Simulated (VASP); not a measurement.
# Be in VASP: electric field gradients with PBEsol

Aim: the electric field gradients of Be with PBEsol.

Everything below comes from runs of VASP 6.6.1. Logs are shortened: lines on timing, memory, paths and dates and some standing lists are left out, and cuts for length are marked.

### 1 The cell of the first run

The cell holds a slab with vacuum, 8 atoms: a = 2.285 Å, b = 2.285 Å, c = 26.545 Å, α = 90.00°, β = 90.00°, γ = 120.00°.

### 2 Electric field gradients, PBEsol

File INCAR:

```
  ALGO = Normal
  EDIFF = 1E-8
  ENCUT = 520
  GGA = PS
  ISIF = 2
  ISMEAR = -1
  LASPH = T
  LCHARG = F
  LEFG = T
  LREAL = F
  LWAVE = F
  NBANDS = 18
  NELM = 60
  PREC = Accurate
  SIGMA = 0.05
```

File KPOINTS:

```
k-points
0
Gamma
  18 18 1
```

File POSCAR:

```
Be
1.0
    2.2853000000      0.0000000000      0.0000000000
   -1.1426500000      1.9791278553      0.0000000000
    0.0000000000      0.0000000000     26.5447000000
Be
8
Direct
    0.3333333330      0.6666666670      0.7362938740
    0.6666666670      0.3333333330      0.6687813390
    0.3333333330      0.6666666670      0.6012688030
    0.6666666670      0.3333333330      0.5337562680
    0.3333333330      0.6666666670      0.4662437320
    0.6666666670      0.3333333330      0.3987311970
    0.3333333330      0.6666666670      0.3312186610
    0.6666666670      0.3333333330      0.2637061260
```

Potentials or basis: VASP PAW PBE potentials, release 64 (Be).

The run is started by

```console
> cat potpaw_PBE.64/Be/POTCAR > POTCAR
> mpirun -np 1 vasp_std > vasp.out
```

OUTCAR:

```text
EDIFF = 1E-8
   ENCUT = 520
   GGA = PS
   ISIF = 2
   ISMEAR = -1
   LASPH = T
   LREAL = F
   NELM = 60
   PREC = Accurate

 ion  position               nearest neighbor table
   1  0.333  0.667  0.736-   2 2.23   2 2.23   2 2.23
   2  0.667  0.333  0.669-   1 2.23   1 2.23   1 2.23   3 2.23   3 2.23   3 2.23
   3  0.333  0.667  0.601-   4 2.23   4 2.23   4 2.23   2 2.23   2 2.23   2 2.23
   4  0.667  0.333  0.534-   3 2.23   3 2.23   3 2.23   5 2.23   5 2.23   5 2.23
   5  0.333  0.667  0.466-   6 2.23   6 2.23   6 2.23   4 2.23   4 2.23   4 2.23
   6  0.667  0.333  0.399-   5 2.23   5 2.23   5 2.23   7 2.23   7 2.23   7 2.23
   7  0.333  0.667  0.331-   8 2.23   8 2.23   8 2.23   6 2.23   6 2.23   6 2.23
   8  0.667  0.333  0.264-   7 2.23   7 2.23   7 2.23

  LATTYP: Found a hexagonal cell.
 ALAT       =     2.2853000000
 C/A-ratio  =    11.6154115433

  Lattice vectors:

 A1 = (   2.2853000000,   0.0000000000,   0.0000000000)
 A2 = (  -1.1426500000,   1.9791278553,   0.0000000000)
 A3 = (   0.0000000000,   0.0000000000,  26.5447000000)

Analysis of symmetry for initial positions (statically):
=====================================================================
 Subroutine PRICEL returns:
 Original cell was already a primitive cell.

 Routine SETGRP: Setting up the symmetry group for a
 hexagonal supercell.

 Subroutine GETGRP returns: Found 12 space group operations
 (whereof 12 operations were pure point group operations)
 out of a pool of 24 trial point group operations.

The static configuration has the point symmetry D_3d.

Analysis of symmetry for dynamics (positions and initial velocities):
=====================================================================
 Subroutine PRICEL returns:
 Original cell was already a primitive cell.

 Routine SETGRP: Setting up the symmetry group for a
 hexagonal supercell.

 Subroutine GETGRP returns: Found 12 space group operations
 (whereof 12 operations were pure point group operations)
 out of a pool of 24 trial point group operations.

The dynamic configuration has the point symmetry D_3d.

 Subroutine INISYM returns: Found 12 space group operations
 (whereof 12 operations are pure point group operations),
 and found     1 'primitive' translations

----------------------------------------------------------------------------------------

                                     Primitive cell

  volume of cell :     120.0590

  direct lattice vectors                    reciprocal lattice vectors
     2.285300000  0.000000000  0.000000000     0.437579311  0.252636533  0.000000000
    -1.142650000  1.979127855  0.000000000     0.000000000  0.505273066  0.000000000
     0.000000000  0.000000000 26.544700000     0.000000000  0.000000000  0.037672304

  length of vectors
     2.285300000  2.285300000 26.544700000     0.505273066  0.505273066  0.037672304

  position of ions in fractional coordinates (direct lattice)
     0.333333333  0.666666667  0.736293874
     0.666666667  0.333333333  0.668781339
     0.333333333  0.666666667  0.601268803
     0.666666667  0.333333333  0.533756268
     0.333333333  0.666666667  0.466243732
     0.666666667  0.333333333  0.398731197
     0.333333333  0.666666667  0.331218661
     0.666666667  0.333333333  0.263706126

  ion indices of the primitive-cell ions
   primitive index   ion index
                 1           1
                 2           2
                 3           3
                 4           4
                 5           5
                 6           6
                 7           7
                 8           8

----------------------------------------------------------------------------------------

 KPOINTS: k-points

Automatic generation of k-mesh.
[... 65 lines left out ...]
   NELM   =     60;   NELMIN=  2; NELMDL= -5     # of ELM steps
   EDIFF  = 0.1E-07   stopping-criterion for ELM
   LREAL  =      F    real-space projection
   EDIFFG = 0.1E-06   stopping-criterion for IOM
   NSW    =      0    number of steps for IOM
   IBRION =     -1    ionic relax: 0-MD 1-quasi-New 2-CG
   NFREE  =      0    steps in history (QN), initial steepest desc. (CG)
   ISIF   =      2    stress and relaxation
   ISYM   =      2    0-nonsym 1-usesym 2-fastsym
   POTIM  = 0.5000    time-step for ionic-motion
   TEBEG  =    0.0;   TEEND  =   0.0 temperature during run
   PSTRESS=    0.0 pullay stress
   NELECT =      16.0000    total number of electrons
   NUPDOWN=      -1.0000    fix difference up-down
   EMIN   =  10.00;   EMAX   =-10.00  energy-range for DOS
   EFERMI =   0.00;   METHOD = LEGACY
   ISMEAR =    -1;   SIGMA  =   0.05  broadening in eV -4-tet -1-fermi 0-gaus
   EFERMI_NEDOS =   21; number of points for ismear=-14 and -15
   IALGO  =     38    algorithm
   IMIX   =      4    mixing-type and parameters
     AMIX     =   0.40;   BMIX     =  1.00
     AMIX_MAG =   1.60;   BMIX_MAG =  1.00
  volume/ion in A,a.u.               =      15.01       101.27
  Fermi-wavevector in a.u.,A,eV,Ry     =   0.836212  1.580212  9.513887  0.699251
  Thomas-Fermi vector in A             =   1.949899
   LORBIT       =      0    0 simple, 1 ext, 2 COOP (PROOUT), +10 PAW based schemes
   GGA     = PS    functional components
   LHFCALC =     F    Hartree Fock is set to
   AEXX    =    0.0000 exact exchange contribution
   IVDW    =     0    specifies the selected vdW correction
   LEPSILON=     F    determine dielectric tensor
   LRPA    =     F    only Hartree local field effects (RPA)
 non-spin polarized calculation
  energy-cutoff  :      520.00
  volume of cell :      120.06
 maximum number of plane-waves:      3285
 NGX is ok and might be reduce to    18
   NGX =  9   NGY =  9   NGZ = 99

 number of electron      16.0000000 magnetization

 Free energy of the ion-electron system (eV)
  ---------------------------------------------------
  ext. energy  EPLUGINS =         0.00000000
  ---------------------------------------------------
  free energy    TOTEN  =       -30.86364302 eV

  energy without entropy =      -30.85008029  energy(sigma->0) =      -30.85686166

 E-fermi :   0.9770     XC(G=0):  -6.4228

 val. band max:        0.9600263439   @ k =   0.3333   0.0556   0.0000
 cond. band min:       1.0124168409   @ k =   0.3333   0.0000   0.0000
 fundamental gap:      0.0523904970
 Fermi energy:         0.9770458406

 k-point     1 :       0.0000    0.0000    0.0000
  band No.  band energies     occupation
      1      -9.8144      2.00000
      2      -9.2566      2.00000
      3      -8.5762      2.00000
      4      -7.7156      2.00000
      5      -6.6366      2.00000
      6      -5.3643      2.00000
[... 481 lines left out ...]
      5      -1.5263      2.00000
      6      -0.9598      2.00000
[... 10 lines left out ...]
     17       7.6782      0.00000
     18       8.0116      0.00000

 [... further k-points ...]
[... 5 lines left out ...]
  --------------------------------------------------------------------------------------
  -------------------------------------------------------------------------------------
  Total       -3.1437741     -3.1437741      0.1810649      0.0000000      0.0000000      0.0000000
  in kB      -41.9533864    -41.9533864      2.4162946      0.0000000      0.0000000      0.0000000
  external PRESSURE =     -27.1634927 kB  Pullay stress =       0.0000000 kB

 VOLUME and BASIS-vectors are now :
 -----------------------------------------------------------------------------
  energy-cutoff  :      520.00
  volume of cell :      120.06
      direct lattice vectors                 reciprocal lattice vectors
     2.285300000  0.000000000  0.000000000     0.437579311  0.252636533  0.000000000
    -1.142650000  1.979127855  0.000000000     0.000000000  0.505273066  0.000000000
     0.000000000  0.000000000 26.544700000     0.000000000  0.000000000  0.037672304

 POSITION                                       TOTAL-FORCE (eV/Angst)
 -----------------------------------------------------------------------------------
     -0.00000      1.31942     19.54470         0.000000      0.000000      0.081732
      1.14265      0.65971     17.75260         0.000000     -0.000000     -0.094052
     -0.00000      1.31942     15.96050        -0.000000     -0.000000      0.002761
      1.14265      0.65971     14.16840        -0.000000      0.000000     -0.008561
     -0.00000      1.31942     12.37630        -0.000000     -0.000000      0.008561
      1.14265      0.65971     10.58420         0.000000      0.000000     -0.002761
     -0.00000      1.31942      8.79210        -0.000000      0.000000      0.094052
      1.14265      0.65971      7.00000        -0.000000     -0.000000     -0.081732
 -----------------------------------------------------------------------------------
    total drift:                               -0.000000     -0.000000      0.000000

  FREE ENERGIE OF THE ION-ELECTRON SYSTEM (eV)
  ---------------------------------------------------
  free  energy   TOTEN  =       -30.8636430180 eV

  energy  without entropy=      -30.8500802931  energy(sigma->0) =      -30.85686166

 Electric field gradients (V/A^2)
---------------------------------------------------------------------
 ion       V_xx      V_yy      V_zz      V_xy      V_xz      V_yz
---------------------------------------------------------------------
   1      -2.735    -2.735     5.471    -0.000     0.000    -0.000
   2      -0.137    -0.137     0.273    -0.000     0.000    -0.000
   3       0.339     0.339    -0.678    -0.000    -0.000     0.000
   4       0.402     0.402    -0.804    -0.000     0.000    -0.000
   5       0.402     0.402    -0.804    -0.000     0.000    -0.000
   6       0.339     0.339    -0.678    -0.000    -0.000     0.000
   7      -0.137    -0.137     0.273    -0.000     0.000    -0.000
   8      -2.735    -2.735     5.471    -0.000     0.000    -0.000
---------------------------------------------------------------------

 Electric field gradients after diagonalization (V/A^2)
 (convention: |V_zz| > |V_xx| > |V_yy|)
----------------------------------------------------------------------
 ion       V_xx      V_yy      V_zz     asymmetry (V_yy - V_xx)/ V_zz
----------------------------------------------------------------------
   1      -2.735    -2.735     5.471       0.000
   2      -0.137    -0.137     0.273       0.000
   3       0.339     0.339    -0.678       0.000
   4       0.402     0.402    -0.804       0.000
   5       0.402     0.402    -0.804       0.000
   6       0.339     0.339    -0.678       0.000
   7      -0.137    -0.137     0.273       0.000
   8      -2.735    -2.735     5.471       0.000
----------------------------------------------------------------------

           NMR quadrupolar parameters

 Cq : quadrupolar parameter    Cq=e*Q*V_zz/h
 eta: asymmetry parameters     (V_yy - V_xx)/ V_zz
 Q  : nuclear electric quadrupole moment in mb (millibarn)
----------------------------------------------------------------------
 ion       Cq(MHz)       eta       Q (mb)
----------------------------------------------------------------------
   1       0.013       0.000       1.000
   2       0.001       0.000       1.000
   3      -0.002       0.000       1.000
   4      -0.002       0.000       1.000
   5      -0.002       0.000       1.000
   6      -0.002       0.000       1.000
   7       0.001       0.000       1.000
   8       0.013       0.000       1.000
----------------------------------------------------------------------
```

Run time: 63 s. Hardware: 1 thread of Intel Xeon 6975P-C (Granite Rapids), shared host; peak memory 0.25 GiB.

What came out:

* Free energy: -30.8636 eV
* Largest force: 0.094 eV/Å
* Band gap on the k mesh: zero (bands 8 and 9 overlap by 3.25 eV)
* Largest electric field gradient by atom: Be +5.5, +0.3, -0.7, -0.8 (each value once) V/Å²

Forces on the atoms (eV/Å):
```
Be   0.000  0.000  0.082
Be   0.000  0.000 -0.094
Be   0.000  0.000  0.003
Be   0.000  0.000 -0.009
Be   0.000  0.000  0.009
Be   0.000  0.000 -0.003
Be   0.000  0.000  0.094
Be   0.000  0.000 -0.082
```

Electric field gradients, principal values (V/Å²):
| atom | least | middle | greatest (by size) |
| --- | --- | --- | --- |
| 1 Be | -2.735 | -2.735 | 5.471 |
| 2 Be | -0.137 | -0.137 | 0.273 |
| 3 Be | 0.339 | 0.339 | -0.678 |
| 4 Be | 0.402 | 0.402 | -0.804 |
| 5 Be | 0.402 | 0.402 | -0.804 |
| 6 Be | 0.339 | 0.339 | -0.678 |
| 7 Be | -0.137 | -0.137 | 0.273 |
| 8 Be | -2.735 | -2.735 | 5.471 |

Caveat: without QUAD_EFG the Cq values of the log hold for a quadrupole moment of 1 mb, not for the nuclei; the PAW data sets were made with another functional, which shifts forces and pressure a little.
